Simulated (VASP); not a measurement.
A run of VASP 6.6.1:

File INCAR:

```
PREC     = Accurate       # precision mode
ENCUT    = 520            # plane-wave cutoff, eV
EDIFF    = 1E-6           # SCF threshold, eV
ISMEAR   = 0              # smearing method
SIGMA    = 0.1            # smearing width, eV
LREAL    = F              # projectors in reciprocal space
LASPH    = T              # aspherical terms in the spheres
NELM     = 100            # most SCF steps
ALGO     = Normal         # electronic algorithm
ISIF     = 2              # what is computed and relaxed
LWAVE    = F              # write WAVECAR
LCHARG   = T              # write CHGCAR
GGA      = PE             # functional
LELF     = T              # ELF
LVHAR    = T            
NBANDS   = 19             # bands
```

KPOINTS

```
regular mesh
0
Gamma
  12 12 12
```

The input POSCAR:

```
NaN3
1.0
    3.3998964581      0.0000000000      0.0000000000
    0.0000000000      3.3998964581      0.0000000000
    0.0000000000      0.0000000000      3.3998964581
Na N
1 3
Direct
    0.0000000000      0.0000000000      0.0000000000
    0.0000000000      0.5000000000      0.5000000000
    0.5000000000      0.5000000000      0.0000000000
    0.5000000000      0.0000000000      0.5000000000
```

Potentials or basis: VASP PAW PBE potentials, release 64 (Na_pv, N).

Launch:

```sh
$ cat potpaw_PBE.64/Na_pv/POTCAR potpaw_PBE.64/N/POTCAR > POTCAR
$ mpirun -np 1 vasp_std > vasp.out
```

Hardware: 1 thread of Intel(R) Xeon(R) 6975P-C (Granite Rapids) (shared host).

Question: How long does it take, and how much memory?

Answer: It took 19 s on 1 thread of Intel(R) Xeon(R) 6975P-C (Granite Rapids), on a shared host, peak memory 0.18 GiB. Counts: scf iterations 11, k points 84.
